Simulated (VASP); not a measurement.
# SnPt3 (Pm-3m) in VASP: further runs, part 2 of 2

VASP 6.6.1.

### Step 3. Single point, r2SCAN

This run uses another cell than the first one, of 16.96 Å³/atom.

POSCAR

```
SnPt3
1.0
    4.0781740400      0.0000000000      0.0000000000
    0.0000000000      4.0781740400      0.0000000000
    0.0000000000      0.0000000000      4.0781740400
Sn Pt
1 3
Direct
    0.0000000000      0.0000000000      0.0000000000
    0.0000000000      0.5000000000      0.5000000000
    0.5000000000      0.0000000000      0.5000000000
    0.5000000000      0.5000000000      0.0000000000
```

INCAR.step1

```
PREC     = Accurate       # precision mode
ENCUT    = 520            # plane-wave cutoff, eV
ISMEAR   = -1             # smearing method
SIGMA    = 0.1            # smearing width, eV
LREAL    = False          # projectors in reciprocal space
LASPH    = True           # aspherical terms in the spheres
NELM     = 100            # most SCF steps
NBANDS   = 30             # bands
GGA      = PE             # functional
ALGO     = Normal         # electronic algorithm
EDIFF    = 1E-4           # SCF threshold, eV
LWAVE    = True           # write WAVECAR
LCHARG   = False          # write CHGCAR
```

INCAR.step2

```
PREC     = Accurate       # precision mode
ENCUT    = 520            # plane-wave cutoff, eV
EDIFF    = 1E-6           # SCF threshold, eV
ISMEAR   = -1             # smearing method
SIGMA    = 0.1            # smearing width, eV
LREAL    = False          # projectors in reciprocal space
LASPH    = True           # aspherical terms in the spheres
NELM     = 100            # most SCF steps
ALGO     = Normal         # electronic algorithm
ISIF     = 2              # what is computed and relaxed
LWAVE    = False          # write WAVECAR
LCHARG   = True           # write CHGCAR
METAGGA  = R2SCAN         # meta-GGA
LMIXTAU  = True         
LELF     = True           # ELF
LVHAR    = True         
NBANDS   = 30             # bands
ISTART   = 1
```

KPOINTS

```
regular mesh
0
Gamma
  8 8 8
```

Potentials or basis: VASP PAW PBE potentials, release 64 (Sn_d, Pt).

Launch:

```sh
$ cat potpaw_PBE.64/Sn_d/POTCAR potpaw_PBE.64/Pt/POTCAR > POTCAR
$ cp INCAR.step1 INCAR
$ mpirun -np 1 vasp_std > vasp.out
$ cp INCAR.step2 INCAR
$ mpirun -np 1 vasp_std > vasp.out
```

OUTCAR:

```text
PREC = Accurate
   ENCUT = 520
   EDIFF = 1E-6
   ISMEAR = -1
   LREAL = False
   LASPH = True
   NELM = 100
   ISIF = 2
   METAGGA = R2SCAN
   ISTART = 1

 ion  position               nearest neighbor table
   1  0.000  0.000  0.000-   2 2.88   3 2.88   4 2.88   2 2.88   3 2.88   2 2.88   4 2.88   2 2.88
                             3 2.88   4 2.88   3 2.88   4 2.88
   2  0.000  0.500  0.500-   1 2.88   3 2.88   4 2.88   1 2.88   4 2.88   1 2.88   3 2.88   1 2.88
                             3 2.88   4 2.88   4 2.88   3 2.88
   3  0.500  0.000  0.500-   1 2.88   2 2.88   4 2.88   1 2.88   4 2.88   2 2.88   4 2.88   4 2.88
                             1 2.88   2 2.88   1 2.88   2 2.88
   4  0.500  0.500  0.000-   1 2.88   2 2.88   3 2.88   2 2.88   3 2.88   1 2.88   3 2.88   3 2.88
                             1 2.88   2 2.88   2 2.88   1 2.88

  LATTYP: Found a simple cubic cell.
 ALAT       =     4.0781740400

  Lattice vectors:

 A1 = (   4.0781740400,   0.0000000000,   0.0000000000)
 A2 = (   0.0000000000,   4.0781740400,   0.0000000000)
 A3 = (   0.0000000000,   0.0000000000,   4.0781740400)

Analysis of symmetry for initial positions (statically):
=====================================================================
 Subroutine PRICEL returns:
[... 177 lines left out ...]
 cond. band min:      10.7797848253   @ k =   0.5000   0.3750   0.3750
 fundamental gap:      0.1178832993
 Fermi energy:        10.7770831185

 k-point     1 :       0.0000    0.0000    0.0000
  band No.  band energies     occupation
      1     -11.8631      2.00000
      2     -11.8631      2.00000
      3     -11.8540      2.00000
      4     -11.8540      2.00000
      5     -11.8540      2.00000
      6      -1.0535      2.00000
[... 781 lines left out ...]
     29      19.4631      0.00000
     30      20.9148      0.00000

 [... further k-points ...]

------------------------ aborting loop because EDIFF is reached ----------------------------------------

  FORCE on cell =-STRESS in cart. coord.  units (eV):
  Direction    XX          YY          ZZ          XY          YZ          ZX
  --------------------------------------------------------------------------------------
  -------------------------------------------------------------------------------------
  Total       -3.0951587     -3.0951587     -3.0951587      0.0000000     -0.0000000      0.0000000
  in kB      -73.1132758    -73.1132758    -73.1132758      0.0000000     -0.0000000      0.0000000
  external PRESSURE =     -73.1132758 kB  Pullay stress =       0.0000000 kB

 VOLUME and BASIS-vectors are now :
 -----------------------------------------------------------------------------
  energy-cutoff  :      520.00
  volume of cell :       67.83
      direct lattice vectors                 reciprocal lattice vectors
     4.078174040  0.000000000  0.000000000     0.245207779  0.000000000  0.000000000
     0.000000000  4.078174040  0.000000000     0.000000000  0.245207779  0.000000000
     0.000000000  0.000000000  4.078174040     0.000000000  0.000000000  0.245207779

 POSITION                                       TOTAL-FORCE (eV/Angst)
 -----------------------------------------------------------------------------------
      0.00000      0.00000      0.00000         0.000000      0.000000      0.000000
      0.00000      2.03909      2.03909         0.000000      0.000000      0.000000
      2.03909      0.00000      2.03909         0.000000      0.000000      0.000000
      2.03909      2.03909      0.00000         0.000000      0.000000      0.000000
 -----------------------------------------------------------------------------------
    total drift:                                0.000000      0.000000     -0.000000

  FREE ENERGIE OF THE ION-ELECTRON SYSTEM (eV)
  ---------------------------------------------------
  free  energy   TOTEN  =      -180.7768420350 eV

  energy  without entropy=     -180.7359868015  energy(sigma->0) =     -180.75641442
```

OSZICAR.step1:

```text
N       E                     dE             d eps       ncg     rms          rms(c)
DAV:   1     0.403169177484E+03    0.40317E+03   -0.20999E+04  2264   0.193E+03
DAV:   2     0.159524762224E+02   -0.38722E+03   -0.36477E+03  2246   0.525E+02
DAV:   3    -0.232788306233E+02   -0.39231E+02   -0.37617E+02  2356   0.126E+02
DAV:   4    -0.245051759783E+02   -0.12263E+01   -0.12228E+01  2394   0.230E+01
DAV:   5    -0.245404193416E+02   -0.35243E-01   -0.35241E-01  2592   0.405E+00    0.158E+01
DAV:   6    -0.237424600188E+02    0.79796E+00   -0.20756E+00  2340   0.947E+00    0.807E+00
DAV:   7    -0.236467772988E+02    0.95683E-01   -0.12365E-01  2800   0.371E+00    0.360E+00
DAV:   8    -0.236348382373E+02    0.11939E-01   -0.33052E-02  2690   0.136E+00    0.386E-01
DAV:   9    -0.236334696617E+02    0.13686E-02   -0.63622E-03  2654   0.856E-01    0.545E-02
DAV:  10    -0.236334761877E+02   -0.65261E-05   -0.14654E-04  1728   0.122E-01
   1 F= -.23633476E+02 E0= -.23611785E+02  d E =-.433816E-01
```

It took 91 s on 1 thread of Intel Xeon 6975P-C (Granite Rapids), shared host; peak memory 0.2 GiB.

What came out:

```
Free energy            : -180.7768 eV
Pressure               : -7.3 GPa
Band gap on the k mesh : zero (bands 22 and 23 overlap by 0.45 eV)
```

Caveat: the cell stands under tension; the PAW data sets were made with another functional, which shifts forces and pressure a little; spin-orbit coupling is left out, which moves the levels of the heavy elements.

The gap in the log of VASP goes by the Fermi energy; the results here count the filled bands.